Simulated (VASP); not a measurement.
# How U changes Co2C

Wanted: how far the results for Co2C hang on the Hubbard correction. The start is a cell from a database of measured crystal structures.

Calculated with VASP 6.6.1; LDA, spin-polarised from a ferromagnetic start; plane waves and PAW (Co, C), in the first sound run; inputs show where later runs differ.

This is a report of a sequence of runs, with most program output left out.

**1. The starting structure**

It takes space group Pnnm (No. 58, orthorhombic). Conventional cell: a = 4.371 Å, b = 4.447 Å, c = 2.897 Å, α = 90.00°, β = 90.00°, γ = 90.00°. Co has 3 C at 1.91 to 1.92 Å nearest. Nearest to C lie 6 Co at 1.91 to 1.92 Å. Farther neighbours are not listed.

Structure file:

```cif
data_structure
_symmetry_space_group_name_H-M 'P 1'
_symmetry_Int_Tables_number 1
_cell_length_a 4.3707
_cell_length_b 4.4465
_cell_length_c 2.8969
_cell_angle_alpha 90.000
_cell_angle_beta 90.000
_cell_angle_gamma 90.000
_cell_volume 56.30
loop_
_atom_site_label
_atom_site_type_symbol
_atom_site_fract_x
_atom_site_fract_y
_atom_site_fract_z
_atom_site_occupancy
Co1 Co 0.75800 0.15300 0.50000 1
Co2 Co 0.25800 0.34700 0.00000 1
Co3 Co 0.24200 0.84700 0.50000 1
Co4 Co 0.74200 0.65300 0.00000 1
C5 C 0.50000 0.50000 0.50000 1
C6 C 0.00000 0.00000 0.00000 1
```

**2. Series over U, start order fm, U 0**

U penalises partly filled orbitals; repeating the run over U shows how far moments and gap depend on it.

File INCAR:

```
SYSTEM = Co2C
PREC = Accurate
ENCUT = 480
EDIFF = 1E-06
NELM = 150
ISMEAR = 0
SIGMA = 0.05
LREAL = .FALSE.
ALGO = Normal
GGA = CA
NBANDS = 41
ISPIN = 2
MAGMOM = 2 2 2 2 0 0
LMAXMIX = 4
LORBIT = 11
LWAVE = .FALSE.
LCHARG = .FALSE.
KPAR = 2
AMIX = 0.2
BMIX = 1E-04
AMIX_MAG = 0.8
BMIX_MAG = 1E-04
NEDOS = 1200
LASPH = .TRUE.
```

File POSCAR:

```
Co2C
1.0
    4.3707000000      0.0000000000      0.0000000000
    0.0000000000      4.4465000000      0.0000000000
    0.0000000000      0.0000000000      2.8969000000
Co C
4 2
Direct
    0.7580000000      0.1530000000      0.5000000000
    0.2580000000      0.3470000000      0.0000000000
    0.2420000000      0.8470000000      0.5000000000
    0.7420000000      0.6530000000      0.0000000000
    0.5000000000      0.5000000000      0.5000000000
    0.0000000000      0.0000000000      0.0000000000
```

File KPOINTS:

```
Automatic mesh
0
Gamma
4 4 6
0 0 0
```

Potentials, in the order of the species: Co and C (LDA family, release 64).

The run is started by

```console
> mpirun -np 2 vasp_std
```

It took 1.7 min on 2 MPI ranks of AMD EPYC 7R43, shared host; peak memory 0.37 GiB.

The k-mesh is coarse for a metal.

This step gave:

```yaml
electronic_cycles: 16
electrons: 44
free_energy_toten: -52.6200 eV
energy_at_zero_smearing: -52.6170 eV
fermi_energy: 9.397 eV
moment_of_the_cell_from_the_last_line_of_the_log: 0 μB
labelled_metallic_from_the_levels_on_this_mesh: yes
dos_at_the_fermi_level: 5.212 states/eV/cell
```

Spin moment in the PAW sphere by atom:

```csv
atom,spin moment in the PAW sphere (μB)
Co1,-0.0010
Co2,-0.0010
Co3,-0.0010
Co4,-0.0010
C5,0.0000
C6,0.0000
```

The density of states has structure finer than the step of the table below, so its rows give means over 1 eV, whole bins alone (the curve runs from -12.0 to 8.00 eV). Peaks (eV: height): total -2.9: 13.1, -1.0: 12.2, -0.7: 14.3, -0.3: 16.1; Co s -11.6: 0.628, -6.5: 0.962, -6.4: 1.40, -6.0: 0.710; Co p -11.6: 0.872, -11.2: 0.929, -4.6: 1.29, -4.3: 1.01; Co d -2.9: 10.1, -1.0: 11.4, -0.7: 13.5, -0.3: 15.3; C s -11.6: 2.62, -11.2: 2.93, 6.2: 0.444.

The density of states by energy, zero at the Fermi level; means over each step; values in states/eV/cell:

```csv
energy (eV),total,Co s,Co p,Co d,C s,C p
-11,1.37,0.0687,0.211,0.227,0.608,0.00226
-10,0,0,0,0,0,0
-9,0,0,0,0,0,0
-8,0,0,0,0,0,0
-7,1.38,0.298,0.102,0.369,0.0145,0.285
-6,3.25,0.506,0.272,1.04,0.0443,0.664
-5,4.98,0.205,0.528,2.21,0.0136,1.16
-4,2.57,0.0185,0.371,1.13,0.00277,0.620
-3,5.15,0.0544,0.226,4.04,0.00671,0.0681
-2,7.33,0.0663,0.260,6.15,0.00372,0.103
-1,9.47,0.0288,0.101,8.84,0.00375,0.102
0,8.02,0.0350,0.122,7.54,0.0171,0.0827
1,1.99,0.0479,0.148,1.52,0.0237,0.119
2,4.51,0.277,0.327,2.82,0.0553,0.648
3,2.73,0.110,0.241,1.50,0.0234,0.600
4,0.918,0.0320,0.122,0.417,0.0138,0.206
5,0.657,0.0272,0.123,0.234,0.0101,0.118
6,1.69,0.112,0.250,0.499,0.143,0.239
7,1.55,0.0780,0.259,0.419,0.0795,0.281
```

Force by atom:

```csv
atom,x (eV/Å),y (eV/Å),z (eV/Å),size
Co1,0.347,-0.119,0.000,0.367
Co2,0.347,0.119,0.000,0.367
Co3,-0.347,0.119,0.000,0.367
Co4,-0.347,-0.119,0.000,0.367
C5,0.000,0.000,0.000,0.000
C6,0.000,0.000,0.000,0.000
```

Energy at zero smearing: -52.61695 eV.

**3. Series over U, start order AFM, U 0**

This step: LDA, spin-polarised from an antiferromagnetic start; plane waves and PAW (Co, C) (VASP 6.6.1).

INCAR, as its differences from that of step 2:

```diff
@@ -10,5 +10,5 @@
 GGA = CA
-NBANDS = 41
+NBANDS = 31
 ISPIN = 2
-MAGMOM = 2 2 2 2 0 0
+MAGMOM = 2 -2 2 -2 0 0
 LMAXMIX = 4
```

POSCAR is that of step 2.

KPOINTS is that of step 2.

The run is started by

```console
> mpirun -np 2 vasp_std
```

Wall time 88 s (2 MPI ranks); peak memory 0.35 GiB; 2.9 min of CPU time.

Force by atom:

```csv
atom,x (eV/Å),y (eV/Å),z (eV/Å),size
Co1,0.347,-0.119,0.000,0.367
Co2,0.347,0.119,0.000,0.367
Co3,-0.347,0.119,0.000,0.367
Co4,-0.347,-0.119,0.000,0.367
C5,0.000,0.000,0.000,0.000
C6,0.000,0.000,0.000,0.000
```

Energy at zero smearing: -52.61695 eV.

The run ends at a pressure of -23.90 GPa, with forces up to 0.37 eV/Å.

**4. Series over U, start order fm, U 3**

This step: LDA, DFT+U (Co d 3 eV), spin-polarised from a ferromagnetic start; plane waves and PAW (Co, C) (VASP 6.6.1).

INCAR, as its differences from that of step 3:

```diff
@@ -10,5 +10,12 @@
 GGA = CA
-NBANDS = 31
+NBANDS = 41
 ISPIN = 2
-MAGMOM = 2 -2 2 -2 0 0
+MAGMOM = 2 2 2 2 0 0
+LDAU = .TRUE.
+LDAUTYPE = 2
+LDAUL = 2 -1
+LDAUU = 3 0
+LDAUJ = 0 0
+LDAUPRINT = 1
+LASPH = .TRUE.
 LMAXMIX = 4
@@ -23,2 +30 @@
 NEDOS = 1200
-LASPH = .TRUE.
```

POSCAR is that of step 3.

KPOINTS is that of step 3.

The run is started by

```console
> mpirun -np 2 vasp_std
```

Elapsed: 2.8 min, on 2 MPI ranks; peak memory 0.39 GiB; 5.6 min of CPU time.

The magnetic state follows from one typed start and may not be the lowest. A U on the itinerant d states of such a compound is hard to justify; it moves the bands at the Fermi level and favours large moments.

Energy at zero smearing: -41.80274 eV.

**5. Series over U, start order AFM, U 3**

This step: LDA, DFT+U (Co d 3 eV), spin-polarised from an antiferromagnetic start; plane waves and PAW (Co, C) (VASP 6.6.1).

INCAR, as its differences from that of step 4:

```diff
@@ -12,3 +12,3 @@
 ISPIN = 2
-MAGMOM = 2 2 2 2 0 0
+MAGMOM = 2 -2 2 -2 0 0
 LDAU = .TRUE.
```

POSCAR is that of step 4.

KPOINTS is that of step 4.

The run is started by

```console
> mpirun -np 2 vasp_std
```

It took 2.5 min on 2 MPI ranks; peak memory 0.39 GiB.

Energy at zero smearing: -41.70285 eV.

The run ends at a pressure of -26.95 GPa, with forces up to 0.40 eV/Å.

**6. Series over U, start order fm, U 4**

This step: LDA, DFT+U (Co d 4 eV), spin-polarised from a ferromagnetic start; plane waves and PAW (Co, C) (VASP 6.6.1).

INCAR, as its differences from that of step 5:

```diff
@@ -10,5 +10,5 @@
 GGA = CA
-NBANDS = 41
+NBANDS = 31
 ISPIN = 2
-MAGMOM = 2 -2 2 -2 0 0
+MAGMOM = 2 2 2 2 0 0
 LDAU = .TRUE.
@@ -16,3 +16,3 @@
 LDAUL = 2 -1
-LDAUU = 3 0
+LDAUU = 4 0
 LDAUJ = 0 0
```

POSCAR is that of step 5.

KPOINTS is that of step 5.

The run is started by

```console
> mpirun -np 2 vasp_std
```

The job ended after 10 min (2 MPI ranks; peak memory 0.34 GiB; 20 min of CPU time).

Energy at zero smearing: -38.49384 eV.

The run ends at a pressure of -25.54 GPa, with forces up to 0.55 eV/Å.

**7. Series over U, start order AFM, U 4**

This step: LDA, DFT+U (Co d 4 eV), spin-polarised from an antiferromagnetic start; plane waves and PAW (Co, C) (VASP 6.6.1).

INCAR, as its differences from that of step 6:

```diff
@@ -12,3 +12,3 @@
 ISPIN = 2
-MAGMOM = 2 2 2 2 0 0
+MAGMOM = 2 -2 2 -2 0 0
 LDAU = .TRUE.
```

POSCAR is that of step 6.

KPOINTS is that of step 6.

The run is started by

```console
> mpirun -np 2 vasp_std
```

Elapsed: 5.9 min, on 2 MPI ranks; peak memory 0.35 GiB.

Spin moment in the PAW sphere by atom:

```csv
atom,spin moment in the PAW sphere (μB)
Co1,1.17
Co2,-1.17
Co3,1.17
Co4,-1.17
C5,0.04
C6,-0.04
```

Energy at zero smearing: -38.39471 eV.

The run ends at a pressure of -22.92 GPa, with forces up to 0.27 eV/Å.

**8. Series over U, start order fm, U 4 (run 2)**

This step: LDA, DFT+U (Co d 4 eV), spin-polarised from a ferromagnetic start; plane waves and PAW (Co, C) (VASP 6.6.1).

INCAR, as its differences from that of step 7:

```diff
@@ -12,8 +12,8 @@
 ISPIN = 2
-MAGMOM = 2 -2 2 -2 0 0
+MAGMOM = 2 2 2 2 0 0
 LDAU = .TRUE.
-LDAUTYPE = 2
+LDAUTYPE = 4
 LDAUL = 2 -1
 LDAUU = 4 0
-LDAUJ = 0 0
+LDAUJ = 0.5 0
 LDAUPRINT = 1
```

POSCAR is that of step 7.

KPOINTS is that of step 7.

The run is started by

```console
> mpirun -np 2 vasp_std
```

It took 1.8 min on 2 MPI ranks; peak memory 0.36 GiB.

A U on the itinerant d states of such a compound is hard to justify; it moves the bands at the Fermi level.

Energy at zero smearing: -39.90387 eV.

**9. Series over U, start order AFM, U 4 (run 2)**

This step: LDA, DFT+U (Co d 4 eV), spin-polarised from an antiferromagnetic start; plane waves and PAW (Co, C) (VASP 6.6.1).

INCAR, as its differences from that of step 8:

```diff
@@ -12,3 +12,3 @@
 ISPIN = 2
-MAGMOM = 2 2 2 2 0 0
+MAGMOM = 2 -2 2 -2 0 0
 LDAU = .TRUE.
```

POSCAR is that of step 8.

KPOINTS is that of step 8.

The run is started by

```console
> mpirun -np 2 vasp_std
```

The job ended after 2.2 min (2 MPI ranks; peak memory 0.35 GiB).

The spin moment in the PAW sphere vanishes on all atoms.

Energy at zero smearing: -39.87974 eV.

**10. Series over U, start order fm, U 5**

This step: LDA, DFT+U (Co d 5 eV), spin-polarised from a ferromagnetic start; plane waves and PAW (Co, C) (VASP 6.6.1).

INCAR, as its differences from that of step 9:

```diff
@@ -12,8 +12,8 @@
 ISPIN = 2
-MAGMOM = 2 -2 2 -2 0 0
+MAGMOM = 2 2 2 2 0 0
 LDAU = .TRUE.
-LDAUTYPE = 4
+LDAUTYPE = 2
 LDAUL = 2 -1
-LDAUU = 4 0
-LDAUJ = 0.5 0
+LDAUU = 5 0
+LDAUJ = 0 0
 LDAUPRINT = 1
```

POSCAR is that of step 9.

KPOINTS is that of step 9.

The run is started by

```console
> mpirun -np 2 vasp_std
```

The job ended after 6.5 min (2 MPI ranks; peak memory 0.36 GiB; 13 min of CPU time).

Energy at zero smearing: -35.41044 eV.

The run ends at a pressure of -25.18 GPa, with forces up to 0.62 eV/Å.

**11. Series over U, start order AFM, U 5**

This step: LDA, DFT+U (Co d 5 eV), spin-polarised from an antiferromagnetic start; plane waves and PAW (Co, C) (VASP 6.6.1).

INCAR, as its differences from that of step 10:

```diff
@@ -10,5 +10,5 @@
 GGA = CA
-NBANDS = 31
+NBANDS = 41
 ISPIN = 2
-MAGMOM = 2 2 2 2 0 0
+MAGMOM = 2 -2 2 -2 0 0
 LDAU = .TRUE.
```

POSCAR is that of step 10.

KPOINTS is that of step 10.

The run is started by

```console
> mpirun -np 2 vasp_std
```

It took 3.7 min on 2 MPI ranks; peak memory 0.38 GiB; 7.4 min of CPU time.

Energy at zero smearing: -35.87133 eV.

The run ends at a pressure of -17.06 GPa, with forces up to 0.66 eV/Å.

**12. Summary**

This step: DFT+U series, LDA; plane waves and PAW (VASP 6.6.1).

No new run; the numbers come from the runs before.

Energies at different U are not comparable. U series, by row:

```csv
U (eV),J (eV),LDAUTYPE,start,energy (eV/atom),mean moment (μB),gap on the mesh (eV),pressure (GPa)
0,0,-,fm,-8.769,0.001,0,-23.92
0,0,-,afm,-8.769,0,0,-23.9
3,0,2,fm,-6.967,0.641,0,-28.76
3,0,2,afm,-6.95,0.818,0,-26.95
4,0,2,fm,-6.416,0.995,0,-25.54
4,0,2,afm,-6.399,1.17,0,-22.92
4,0.5,4,fm,-6.651,0.299,0,-32.79
4,0.5,4,afm,-6.647,0,0,-33.85
5,0,2,fm,-5.902,1.044,0,-25.18
5,0,2,afm,-5.979,1.265,0,-17.06
```

**13. Summary of results**

```
U = 0 eV, J = 0 eV, fm start    : mean size of the moments 0.00 μB
U = 0 eV, J = 0 eV, afm start   : mean size of the moments 0.00 μB
U = 3 eV, J = 0 eV, fm start    : mean size of the moments 0.64 μB
U = 3 eV, J = 0 eV, afm start   : mean size of the moments 0.82 μB
U = 4 eV, J = 0 eV, fm start    : mean size of the moments 0.99 μB
U = 4 eV, J = 0 eV, afm start   : mean size of the moments 1.17 μB
U = 4 eV, J = 0.5 eV, fm start  : mean size of the moments 0.30 μB
U = 4 eV, J = 0.5 eV, afm start : mean size of the moments 0.00 μB
U = 5 eV, J = 0 eV, fm start    : mean size of the moments 1.04 μB
U = 5 eV, J = 0 eV, afm start   : mean size of the moments 1.26 μB
```

What this shows: For the ferromagnetic start without J, from U = 0 to 5 eV the mean moment goes from 0.00 to 1.04 μB, the cell stays metallic, and the pressure goes from -23.9 to -25.2 GPa. At U = 5 eV the other start ends lower in energy than the ferromagnetic one, so this line doesn't follow the lower state. A jump between neighbouring rows can also mean that the runs ended in different spin or orbital states. U acts inside the PAW spheres, so the same number means something else in a code with other projectors.

[Lines on the potential files, build, host, timing and source positions are cut from VASP's logs without a mark.]

[Logs are printed without paths, hosts, clocks, repeated set-up lines and the standing remarks that a program may print on its own settings, such as how far it seeks lower states.]

[Hosts, paths, dates, database ids (printed as entryN), source tags and the programs' standing remarks are cut or masked in the printed files.]

[In band tables of VASP the shares of atoms and orbitals are scaled to a sum of 1 inside the atoms' spheres.]

[Runs that stopped without an error message from VASP are left out.]
